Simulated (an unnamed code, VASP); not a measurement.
# Cross-check of Ba8Sn8F49 (start site: F_i by the interstitialcy path) between VASP and the unnamed code, part 2 of 2

Wanted: the spread between two codes on one cell, functional and k mesh. The unnamed-code run is a path of several images between two structures; VASP solves one of them, and the two are compared there.

VASP 6.6.1 and the unnamed code.

So far: Set-up; the unnamed code: path of images, PBEsol.

## (3) VASP: single point, PBEsol

Level of this step: PBEsol; plane waves and PAW (Ba_sv, Sn_d, F) (VASP).

The same cell, functional and mesh now go to VASP, with its own data sets.

Lines of VASP's logs that name or quote its potential files are left out.

File INCAR:

```
SYSTEM = Ba8Sn8F49
PREC = Accurate
ENCUT = 520
EDIFF = 1E-06
NELM = 120
ISMEAR = 0
SIGMA = 0.01
LREAL = Auto
ALGO = Normal
GGA = PS
NELECT = 536
NBANDS = 320
LORBIT = 11
LWAVE = .FALSE.
LCHARG = .FALSE.
ISIF = 2
ISYM = 0
LASPH = .TRUE.
GGA_COMPAT = .FALSE.
EFERMI = MIDGAP
NCORE = 2
```

File POSCAR:

```
Ba8Sn8F49
1.0
    7.4210303718      4.2845338497      4.9054411680
   -7.4210303718      4.2845338497      4.9054411680
    0.0000000000     -8.5690677988      4.9054410813
Ba Sn F
8 8 49
Direct
    0.0116636539      0.0024600802      0.0091157660
    0.0069021876      0.0017007536      0.4877846331
    0.0021821300      0.5002261771      0.9986679296
    0.0021334446      0.4933051306      0.4965211439
    0.4904023465      0.0044859954      0.0002760922
    0.4981644671      0.0051062505      0.4937853830
    0.5046582683      0.5008043561      0.9932243095
    0.5169584705      0.5048846754      0.5140024155
    0.2538087577      0.2653435441      0.2426548207
    0.2460169627      0.2478226419      0.7441734214
    0.2579490666      0.7423831438      0.2535815175
    0.2499634802      0.7493550491      0.7418092860
    0.7516803603      0.2475724652      0.2465066918
    0.7530697703      0.2449193099      0.7488466828
    0.7492973648      0.7480670774      0.2480443250
    0.7578399732      0.7581768537      0.7535038307
    0.1285110140      0.0918584217      0.2784643981
    0.2733090292      0.0986702075      0.0956647386
    0.4156946946      0.2255593725      0.3666063603
    0.1691836271      0.3350635573      0.4086166911
    0.3435400495      0.4676468047      0.3100170984
    0.0825655499      0.2856370810      0.1183998843
    0.1363374283      0.0809542835      0.7868993282
    0.2831188131      0.1273452962      0.5800686244
    0.4132555232      0.2132832922      0.8597699232
    0.1945051450      0.3785766191      0.8883566329
    0.3683309385      0.4114516352      0.7075454384
    0.0737166646      0.2691073216      0.6263039457
    0.1217591373      0.5889449358      0.2853327475
    0.2913634632      0.6206977844      0.0894796617
    0.4249214257      0.7316173811      0.3841992786
    0.2173611096      0.8717176823      0.4098689649
    0.3794280447      0.9044225273      0.2138740499
    0.0969369200      0.7801304586      0.1275313602
    0.1223366466      0.5888486842      0.7743079853
    0.2834636238      0.6254646497      0.5792151575
    0.4123713828      0.7094999337      0.8622519747
    0.2189224201      0.8661371274      0.9096642182
    0.3732638769      0.9132158512      0.7098748761
    0.0883454617      0.7885177747      0.6210652480
    0.6231596452      0.0859027145      0.2773932635
    0.7897506393      0.1252876533      0.0854833403
    0.9053490735      0.2045029996      0.3721756964
    0.7173884330      0.3698625679      0.4112890456
    0.8760937541      0.4120072557      0.2171662568
    0.5958690098      0.2849957369      0.1198607420
    0.6289315989      0.0846675550      0.7863678860
    0.7791649743      0.1229218711      0.5819794803
    0.9168470717      0.2104761585      0.8680121005
    0.7217154354      0.3708207659      0.9117687618
    0.8705203777      0.4100721881      0.7106656569
    0.5876945008      0.2831545803      0.6305449429
    0.6271667700      0.5841808254      0.2814845013
    0.7874289684      0.6261306123      0.0855920258
    0.9108926251      0.7125374202      0.3712937109
    0.7143130720      0.8726468803      0.4091907914
    0.8746396567      0.9096752227      0.2136705581
    0.5879394673      0.7819826026      0.1227061688
    0.6387507331      0.5914527189      0.7889829431
    0.7927606110      0.6338877941      0.5909071444
    0.9202227174      0.7213285038      0.8758574386
    0.7179658460      0.8750868847      0.9166094298
    0.8784659636      0.9198348820      0.7160499823
    0.5929683754      0.7895718020      0.6317536885
    0.3527644915      0.3376722477      0.0958330123
```

File KPOINTS:

```
Points of the shifted mesh
1
Reciprocal
 0.2500000000  0.2500000000  0.2500000000 1
```

PAW data sets: Ba_sv, Sn_d and F (PBE family, release 64).

Launch:

```bash
$ mpirun -np 8 vasp_std
```

The program printed:

```text
[banner, memory and clock lines left out]
running    8 mpi-ranks, on    1 nodes
[...]
|                                                                             |
|               ----> ADVICE to this user running VASP <----                  |
|                                                                             |
|     You enforced a specific xc type in the INCAR file but a different       |
|     [... a line on the potential file left out ...]
|     I HOPE YOU KNOW WHAT YOU ARE DOING!                                     |
|                                                                             |

 LDA part: xc-table for (Slater+PW92), standard interpolation
 POSCAR, INCAR and KPOINTS ok, starting setup
[...]
entering main loop
       N       E                     dE             d eps       ncg     rms          rms(c)
DAV:   1     0.967850690869E+04    0.96785E+04   -0.23374E+05   640   0.204E+03
DAV:   2     0.126500116456E+04   -0.84135E+04   -0.80840E+04   712   0.599E+02
DAV:   3    -0.246927651277E+03   -0.15119E+04   -0.14629E+04   688   0.257E+02
DAV:   4    -0.364867504101E+03   -0.11794E+03   -0.11592E+03   768   0.771E+01
DAV:   5    -0.372209751046E+03   -0.73422E+01   -0.73273E+01  1000   0.172E+01BRMIX: very serious problems
 the old and the new charge density differ
 old charge density:   535.00000 new  536.00000
    0.362E+01
DAV:   6    -0.342237720078E+03    0.29972E+02   -0.12863E+02  1008   0.391E+01    0.172E+01
DAV:   7    -0.342170108267E+03    0.67612E-01   -0.95923E+00   904   0.722E+00    0.871E+00
DAV:   8    -0.341931453120E+03    0.23866E+00   -0.12486E+00   904   0.336E+00    0.233E+00
DAV:   9    -0.341943631180E+03   -0.12178E-01   -0.24345E-01   944   0.176E+00    0.509E-01
[...]
DAV:  16    -0.341957034746E+03    0.11985E-05   -0.44353E-05   912   0.241E-02    0.107E-02
DAV:  17    -0.341957034213E+03    0.53283E-06   -0.10905E-05   768   0.109E-02    0.617E-03
DAV:  18    -0.341957034292E+03   -0.78355E-07   -0.45584E-06   616   0.691E-03
   1 F= -.34195703E+03 E0= -.34195703E+03  d E =0.000000E+00
```

Parts of OUTCAR (step 3):

```text
  Total       17.5792964     18.1597763     20.9645432      0.2098131     -0.9140634      1.5294540
  in kB       30.0964285     31.0902323     35.8921005      0.3592080     -1.5649116      2.6184838
  external PRESSURE =      32.3595871 kB  Pullay stress =       0.0000000 kB

 POSITION                                       TOTAL-FORCE (eV/Angst)
 -----------------------------------------------------------------------------------
      0.06830     -0.01760      0.11400        -0.021244      0.007828     -0.077639
      0.03860     -4.14300      2.43500        -0.000225     -0.056914     -0.007130
     -3.69600     -6.40507      7.36344        -0.021726      0.005260      0.015058
     -3.64500     -2.13200      4.86600        -0.061640     -0.024810      0.025940
      3.60600      2.11800      2.42900         0.042394      0.025728     -0.002657
      3.65900     -2.07500      4.89100        -0.002864     -0.003614      0.024377
      0.02860     -4.20307      9.80444        -0.012958      0.097509      0.039678
      0.08960     -0.02640      7.53400         0.048092     -0.049399      0.121451
     -0.08560      0.14500      3.73700         0.012350      0.042147     -0.036079
     -0.01340     -4.26100      6.07300        -0.014114     -0.013177     -0.012645
     -3.59500      2.11300      6.15100         0.027098     -0.005938     -0.006575
     -3.70600     -2.07500      8.54100         0.006724      0.002399      0.000358
      3.74100      2.16900      6.11100         0.016179     -0.008870     -0.005127
      3.77100     -2.14100      8.56900        -0.003213     -0.010723     -0.014077
[...]
-----------------------------------------------------------------------------------
    total drift:                                0.024711     -0.015263     -0.042873

  FREE ENERGIE OF THE ION-ELECTRON SYSTEM (eV)
  ---------------------------------------------------
  free  energy   TOTEN  =      -341.9570342915 eV

  energy  without entropy=     -341.9570342915  energy(sigma->0) =     -341.95703429

[... 3 further parts left out ...]
[key lines of the parts left out:]
E-fermi :   2.7041
```

Harder data sets than Ba_sv exist (the GW ones), and pressures, volumes and forces can shift noticeably with them.

## (4) Differences

Known differences besides the potentials themselves: fixed occupations in the unnamed code, narrow Gaussian smearing in VASP; the cutoff is 420 eV in the unnamed code and 520 eV in VASP (PREC = Accurate, projectors in real space); the unnamed code makes its cores anew for this functional, VASP keeps those of its PBE data sets. Total energies have different zeros and are not compared.

Forces on 7 of the 65 atoms, those with the largest forces and the largest differences (eV/Å; atoms numbered as in POSCAR):

| atom | unnamed code x, y, z | VASP x, y, z |
| --- | --- | --- |
| Ba8 | -0.006, -0.004, -0.006 | 0.048, -0.049, 0.121 |
| F21 | 0.005, 0.001, 0.007 | -0.119, 0.099, -0.105 |
| F31 | -0.004, 0.000, -0.002 | 0.093, -0.027, 0.057 |
| F46 | 0.002, 0.002, 0.000 | -0.087, 0.034, -0.062 |
| F49 | -0.002, -0.003, 0.003 | 0.088, -0.022, 0.071 |
| F63 | 0.000, -0.001, -0.001 | -0.025, 0.086, 0.068 |
| F64 | 0.000, 0.002, 0.002 | -0.089, 0.024, -0.061 |

The forces differ by 52 meV/Å r.m.s., where the r.m.s. force is 0.003 eV/Å in the unnamed code and 0.052 eV/Å in VASP: the atoms lie near their places of rest in the unnamed code, so a percentage would say little (all taken over all components). The cell carries a charge of -1 e against a uniform background, so its pressure also hangs on how the neutralising background is counted, and in a defect's cell a gap may be the spacing between its levels.

## (5) What came out

| Item | Value |
| --- | --- |
| r.m.s. force difference (single point, PBEsol) | 52 meV/Å |

**Reading.** The r.m.s. force difference is 52 meV/Å (single point, PBEsol), beyond the 12 meV/Å picked in this series as the mark of a large difference. What causes the difference of the single point, PBEsol pair stays open here. Such differences can come from data sets, numerical settings and the points named under the comparisons, not from the functional's error against experiment.

[Lines on the potential files, build, host, timing and source positions are cut from VASP's logs without a mark.]

[Logs are printed without paths, hosts, clocks, repeated set-up lines and the standing remarks that a program may print on its own settings, such as how far it seeks lower states.]

[Hosts, paths, dates, database ids (printed as entryN), source tags and the programs' standing remarks are cut or masked in the printed files.]

[VASP runs that did not converge can be left out without a line of their own.]
